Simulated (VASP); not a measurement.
# Fe2CoO4 with SCAN: from relaxation to properties, part 3 of 8

Aim: relax Fe2CoO4, then compute properties on the relaxed cell. Left out of this account: 1 further run (phonons: its modes failed a check). The start is a computed cell from the Materials Project.

VASP 6.6.1; SCAN, spin-polarised from a ferromagnetic start; plane waves and PAW (Fe, Co, O).

Still holding for the runs below: The magnetic state follows from one typed start and may not be the lowest.

So far, gap on the k-mesh (eV): step 2 (relaxing cell and atoms (SCAN)) 0.297.

## Step 3: Density, ELF and potential (SCAN)

The relaxed cell gets a fresh self-consistent run, on a basis set for its own volume, to fix the density and to check the remaining stress.

Input file INCAR:

```
SYSTEM = Fe2CoO4
PREC = Accurate
ENCUT = 520
EDIFF = 1E-06
NELM = 100
ISMEAR = 0
SIGMA = 0.05
LREAL = .FALSE.
ALGO = Normal
METAGGA = SCAN
LASPH = .TRUE.
NBANDS = 80
ISPIN = 2
MAGMOM = 3 3 3 3 2 2 0 0 0 0 0 0 0 0
LMAXMIX = 4
LORBIT = 11
LWAVE = .FALSE.
LCHARG = .TRUE.
ISIF = 2
LELF = .TRUE.
LVHAR = .TRUE.
```

Input file POSCAR:

```
Fe2CoO4
1.0
    0.0000000000      4.2126257770      4.2126257770
    4.2126257770      0.0000000000      4.2126257770
    4.2126257770      4.2126257770      0.0000000000
Fe Co O
4 2 8
Direct
    0.6250000000      0.6250000000      0.1250000000
    0.6250000000      0.1250000000      0.6250000000
    0.1250000000      0.6250000000      0.6250000000
    0.6250000000      0.6250000000      0.6250000000
    0.2500000000      0.2500000000      0.2500000000
    0.0000000000      0.0000000000      0.0000000000
    0.8655587884      0.8655587884      0.4033236349
    0.8655587884      0.4033236349      0.8655587884
    0.4033236349      0.8655587884      0.8655587884
    0.8655587884      0.8655587884      0.8655587884
    0.3844412116      0.3844412116      0.8466763651
    0.3844412116      0.8466763651      0.3844412116
    0.8466763651      0.3844412116      0.3844412116
    0.3844412116      0.3844412116      0.3844412116
```

Input file KPOINTS:

```
Automatic mesh
0
Gamma
4 4 4
0 0 0
```

The projector-augmented-wave data sets are Fe, Co and O (PBE family, release 64).

Command:

```console
$ mpirun -np 8 vasp_std
```

Log:

```text
[banner, memory and clock lines left out]
running    8 mpi-ranks, on    1 nodes
 distrk:  each k-point on    8 cores,    1 groups
 distr:  one band on    1 cores,    8 groups

 POSCAR found type information on POSCAR FeCoO
 POSCAR found :  3 types and      14 ions
 [... a notice as in an earlier step ...]

 [... a notice as in an earlier step ...]

 LDA part: xc-table for (None), standard interpolation
 POSCAR, INCAR and KPOINTS ok, starting setup
 FFT: planning ... GRIDC
 FFT: planning ... GRID_SOFT
 FFT: planning ... GRID
 WAVECAR not read
 entering main loop
       N       E                     dE             d eps       ncg     rms          rms(c)
DAV:   1     0.110663924870E+04    0.11066E+04   -0.42079E+04  2560   0.147E+03
DAV:   2    -0.104353218889E+02   -0.11171E+04   -0.99849E+03  2576   0.403E+02
DAV:   3    -0.216041015473E+03   -0.20561E+03   -0.18609E+03  2752   0.188E+02
DAV:   4    -0.229514599611E+03   -0.13474E+02   -0.13163E+02  3112   0.515E+01
DAV:   5    -0.229878507104E+03   -0.36391E+00   -0.36262E+00  3112   0.849E+00    0.589E+01
DAV:   6    -0.193362483695E+03    0.36516E+02   -0.20050E+02  3632   0.128E+02    0.816E+01
DAV:   7    -0.185533118734E+03    0.78294E+01   -0.64547E+01  3248   0.131E+02    0.699E+01
DAV:   8    -0.176395662514E+03    0.91375E+01   -0.26569E+01  3632   0.576E+01    0.328E+01
DAV:   9    -0.175287527073E+03    0.11081E+01   -0.59667E+00  3680   0.351E+01    0.228E+01
DAV:  10    -0.177248050469E+03   -0.19605E+01   -0.33795E+00  3704   0.136E+01    0.124E+01
DAV:  11    -0.177204436849E+03    0.43614E-01   -0.10506E+00  3880   0.102E+01    0.731E+00
DAV:  12    -0.177453851664E+03   -0.24941E+00   -0.58466E-01  3096   0.561E+00    0.221E+00
DAV:  13    -0.177444027875E+03    0.98238E-02   -0.60668E-02  3712   0.183E+00    0.112E+00
DAV:  14    -0.177444262751E+03   -0.23488E-03   -0.19771E-02  3288   0.839E-01    0.639E-01
DAV:  15    -0.177443911642E+03    0.35111E-03   -0.28388E-03  3456   0.335E-01    0.415E-01
DAV:  16    -0.177442076697E+03    0.18349E-02   -0.15546E-03  3744   0.653E-01    0.219E-01
DAV:  17    -0.177442398953E+03   -0.32226E-03   -0.69609E-04  3736   0.198E-01    0.124E-01
DAV:  18    -0.177442221338E+03    0.17761E-03   -0.27437E-04  4528   0.162E-01    0.706E-02
DAV:  19    -0.177442348865E+03   -0.12753E-03   -0.20556E-04  4144   0.154E-01    0.426E-02
DAV:  20    -0.177442298772E+03    0.50093E-04   -0.78496E-05  3968   0.694E-02    0.206E-02
DAV:  21    -0.177442296238E+03    0.25336E-05   -0.20209E-05  2720   0.385E-02    0.123E-02
DAV:  22    -0.177442280221E+03    0.16017E-04   -0.14891E-06  1648   0.132E-02    0.679E-03
DAV:  23    -0.177442265125E+03    0.15096E-04   -0.11422E-06  1640   0.883E-03    0.505E-03
DAV:  24    -0.177442270973E+03   -0.58478E-05   -0.35972E-07  1448   0.451E-03    0.263E-03
DAV:  25    -0.177442273156E+03   -0.21830E-05   -0.60923E-08  1448   0.380E-03    0.719E-04
DAV:  26    -0.177442273623E+03   -0.46771E-06   -0.48176E-08  1424   0.119E-03
   1 F= -.17744227E+03 E0= -.17744227E+03  d E =-.125240E-06  mag=    26.0000
```

The job ended after 2.7 min (8 MPI ranks of Intel Xeon Platinum 8488C (Sapphire Rapids), shared host; peak memory 1.6 GiB).

From OUTCAR (step 3):

```text
  LATTYP: Found a face centered cubic cell.
 ALAT       =     8.4252515540

 Found      8 irreducible k-points:

   ENCUT  =  520.0 eV  38.22 Ry    6.18 a.u.  11.08 11.08 11.08*2*pi/ulx,y,z

   NELECT =      98.0000    total number of electrons

 E-fermi :   4.4007

 k-point     2 :       0.2500    0.0000    0.0000
  band No.  band energies     occupation
    ...
     58       3.6418      1.00000
     59       3.8590      1.00000
     60       3.8591      1.00000
     61       4.1248      1.00000
     62       4.1250      1.00000
     63       8.1244      0.00000
     64      11.1386      0.00000
     65      12.2372      0.00000
     66      12.2374      0.00000
     67      12.4449      0.00000
    ...

 k-point     3 :       0.5000    0.0000    0.0000
  band No.  band energies     occupation
    ...
     58       3.5020      1.00000
     59       3.6876      1.00000
     60       3.6877      1.00000
     61       4.0757      1.00000
     62       4.0757      1.00000
     63       9.6035      0.00000
     64       9.9406      0.00000
     65      12.5620      0.00000
     66      12.5621      0.00000
     67      12.7595      0.00000
    ...

  Total        0.0008318      0.0008318      0.0008318      0.0000000      0.0000000     -0.0000000
  in kB        0.0089135      0.0089135      0.0089135      0.0000000      0.0000000     -0.0000000
  external PRESSURE =       0.0089135 kB  Pullay stress =       0.0000000 kB

  energy-cutoff  :      520.00
  volume of cell :      149.52
      direct lattice vectors                 reciprocal lattice vectors
     0.000000000  4.212625777  4.212625777    -0.118690818  0.118690818  0.118690818
     4.212625777  0.000000000  4.212625777     0.118690818 -0.118690818  0.118690818
     4.212625777  4.212625777  0.000000000     0.118690818  0.118690818 -0.118690818

 POSITION                                       TOTAL-FORCE (eV/Angst)
 -----------------------------------------------------------------------------------
      3.15947      3.15947      5.26578        -0.000000     -0.000000     -0.000000
      3.15947      5.26578      3.15947        -0.000000     -0.000000     -0.000000
      5.26578      3.15947      3.15947        -0.000000     -0.000000     -0.000000
      5.26578      5.26578      5.26578        -0.000000     -0.000000     -0.000000
      2.10631      2.10631      2.10631        -0.000000     -0.000000     -0.000000
      0.00000      0.00000      0.00000        -0.000000     -0.000000     -0.000000
      5.34533      5.34533      7.29255         0.000079      0.000079     -0.000079
      5.34533      7.29255      5.34533         0.000079     -0.000079      0.000079
      7.29255      5.34533      5.34533        -0.000079      0.000079      0.000079
      7.29255      7.29255      7.29255        -0.000079     -0.000079     -0.000079
      5.18624      5.18624      3.23901        -0.000079     -0.000079      0.000079
      5.18624      3.23901      5.18624        -0.000079      0.000079     -0.000079
      3.23901      5.18624      5.18624         0.000079     -0.000079     -0.000079
      3.23901      3.23901      3.23901         0.000079      0.000079      0.000079
 -----------------------------------------------------------------------------------
    total drift:                               -0.000000     -0.000000     -0.000000

  FREE ENERGIE OF THE ION-ELECTRON SYSTEM (eV)
  ---------------------------------------------------
  free  energy   TOTEN  =      -177.4422736233 eV

  energy  without entropy=     -177.4422734980  energy(sigma->0) =     -177.44227356

 total charge
# of ion       s       p       d       tot
------------------------------------------
    1        0.374   0.548   5.809   6.731
    2        0.374   0.548   5.809   6.731
    3        0.374   0.548   5.809   6.731
    4        0.374   0.548   5.809   6.731
    5        0.345   0.437   7.043   7.824
    6        0.345   0.437   7.043   7.824
    7        1.567   3.502   0.000   5.068
    8        1.567   3.502   0.000   5.068
    9        1.567   3.502   0.000   5.068
   10        1.567   3.502   0.000   5.068
   11        1.567   3.502   0.000   5.068
   12        1.567   3.502   0.000   5.068
   13        1.567   3.502   0.000   5.068
   14        1.567   3.502   0.000   5.068
--------------------------------------------------
tot         14.718  31.080  37.322  83.120

[... 10 parts as in an earlier step ...]

[... 8 further parts left out ...]
```

With spin, VASP writes an ELF for each channel.

This step gave:

| Quantity | Value |
| --- | --- |
| SCF cycles | 26 |
| free energy (TOTEN) | -177.4423 eV |
| pressure | 8.91e-4 GPa |

Valence electrons inside each PAW sphere by angular momentum. Sphere charges, by row:

```
atom  s (e)  p (e)  d (e)  tot (e)
 Fe1  0.374  0.548  5.809    6.731
 Fe2  0.374  0.548  5.809    6.731
 Fe3  0.374  0.548  5.809    6.731
 Fe4  0.374  0.548  5.809    6.731
 Co5  0.345  0.437  7.043    7.824
 Co6  0.345  0.437  7.043    7.824
  O7  1.567  3.502      0    5.068
  O8  1.567  3.502      0    5.068
  O9  1.567  3.502      0    5.068
 O10  1.567  3.502      0    5.068
 O11  1.567  3.502      0    5.068
 O12  1.567  3.502      0    5.068
 O13  1.567  3.502      0    5.068
 O14  1.567  3.502      0    5.068
```

Spin density in the ac plane at fractional y = 0.384, with atoms of O within 0.2 Å of it.

Values in units of 1e-1 e/Å³, 9 rows by 16 columns, each cell a mean:
```
0.1 0.0 0.0 0.2 1.0 2.6 2.5 0.9 0.1 0.0 0.0 0.3 1.7 4.2 3.7 1.2
0.5 0.1 0.2 0.1 0.6 3.1 5.8 4.1 0.7 0.1 0.1 0.1 0.5 2.6 4.5 2.9
0.2 0.1 0.3 0.4 0.2 0.1 0.6 0.9 0.3 0.0 0.2 0.4 0.2 0.1 0.3 0.5
0.0 0.0 0.1 0.1 0.1 0.1 0.0 0.1 0.2 0.1 0.0 0.1 0.1 0.1 0.0 0.0
0.0 0.0 0.0 0.2 0.9 2.4 2.1 0.5 0.1 0.1 0.1 0.4 1.9 2.5 1.1 0.2
0.1 0.1 0.1 0.2 0.7 3.3 6.0 4.0 0.5 0.0 0.0 0.2 2.3 5.9 4.8 1.2
0.2 1.0 3.8 5.5 2.6 0.5 0.9 1.4 0.5 0.1 0.2 0.2 0.2 0.7 1.4 0.7
0.0 0.1 1.2 4.8 4.3 0.7 0.0 0.0 0.0 0.0 0.2 0.3 0.3 0.1 0.1 0.1
0.0 0.0 0.0 0.2 0.5 0.3 0.1 0.0 0.0 0.0 0.0 0.1 0.3 0.3 0.2 0.0
```
Columns run along a (6.0 Å), rows up along c (6.0 Å). Atoms in or near the plane, at fractional coordinates: O at (0.87, 0.87), O at (0.38, 0.85), O at (0.85, 0.38), O at (0.38, 0.38).

ELF of down spins in the ac plane at fractional y = 0.384, with atoms of O within 0.2 Å of it. It is the smooth field of the valence electrons, not physical close to the nuclei.

Ten even steps from '_' (0.03) to '@' (0.84), each cell a mean:
```
--__..++@@@@@@%%++..__==%%@@@@@@%%
##::..++@@@@##%%%%==__::%%@@####@@
@@==__--%%@@****@@##::..++@@%%##@@
@@**....**@@%%%%@@%%==__::##@@@@@@
%%++..__..++%%@@@@%%==..__::++%%%%
==::____....--++**==::....__..::==
______::====::........::====::____
____..++%%%%##==..__..==%%%%##==..
..__..++@@@@@@%%++....**@@@@@@%%++
--....==@@%%**%%%%==..++@@%%**%%%%
**::----##@@****@@##::--%%%%**##@@
##::------%%@@%%@@%%==..++@@@@@@@@
**..______--##@@@@%%==....**%%@@@@
--::--____----==++++::____..--++++
....==--__----......____....__....
____..::..::::..______::++**==::__
____..--**##**--..____==%%@@@@##--
```
Columns run along a (6.0 Å), rows up along c (6.0 Å). Atoms in or near the plane, at fractional coordinates: O at (0.87, 0.87), O at (0.38, 0.85), O at (0.85, 0.38), O at (0.38, 0.38).

Electrostatic potential energy in the ac plane at fractional y = 0.384, with atoms of O within 0.2 Å of it. With pseudopotentials it is smooth inside the atoms' cores, unlike the true potential.

Ten even steps from '_' (-50 eV) to '@' (4 eV), each cell a mean:
```
@@@@@@@@%%++++%%@@@@@@@@@@==::++@@
@@@@@@@@%%..__::%%@@@@@@@@--____++
%%@@@@@@@@--____++@@@@@@@@##..__::
%%@@@@@@@@##--__==@@@@@@@@@@##--==
@@@@@@%%@@@@%%##%%@@@@@@%%@@@@@@@@
@@@@@@@@@@@@@@@@@@@@@@@@@@@@@@@@@@
@@@@@@@@@@@@@@@@@@@@@@@@@@@@@@@@@@
@@@@@@@@@@@@@@@@@@@@@@@@@@@@@@@@@@
@@@@@@@@%%====##@@@@@@@@%%==++%%@@
@@@@@@@@%%..__..##@@@@@@##____::%%
@@%%%%%%%%==____==@@@@@@%%--____++
%%%%####%%%%==..==@@@@@@@@##--..++
@@%%**==**%%%%%%%%@@@@@@@@@@@@%%%%
@@%%**====##%%@@@@@@@@@@%%@@@@@@@@
@@@@%%****##%%@@@@@@@@@@@@@@@@@@@@
@@@@@@%%%%%%%%@@@@@@@@@@@@@@@@@@@@
@@@@@@@@@@%%@@@@@@@@@@@@@@%%%%@@@@
```
Columns run along a (6.0 Å; values clipped at the 3rd and 97th percentile), rows up along c (6.0 Å). Atoms in or near the plane, at fractional coordinates: O at (0.87, 0.87), O at (0.38, 0.85), O at (0.85, 0.38), O at (0.38, 0.38).

In this run the pressure is 0.00 GPa, small enough to go on.

(Part 3 of 8 ends here.)

[Lines on the potential files, build, host, timing and source positions are cut from VASP's logs without a mark.]

[Logs are printed without paths, hosts, clocks, repeated set-up lines and the standing remarks that a program may print on its own settings, such as how far it seeks lower states.]

[Hosts, paths, dates, database ids (printed as entryN), source tags and the programs' standing remarks are cut or masked in the printed files.]

[A measured line is paired with the nearest computed mode of its activity, which favours agreement.]

[In band tables of VASP the shares of atoms and orbitals are scaled to a sum of 1 inside the atoms' spheres.]
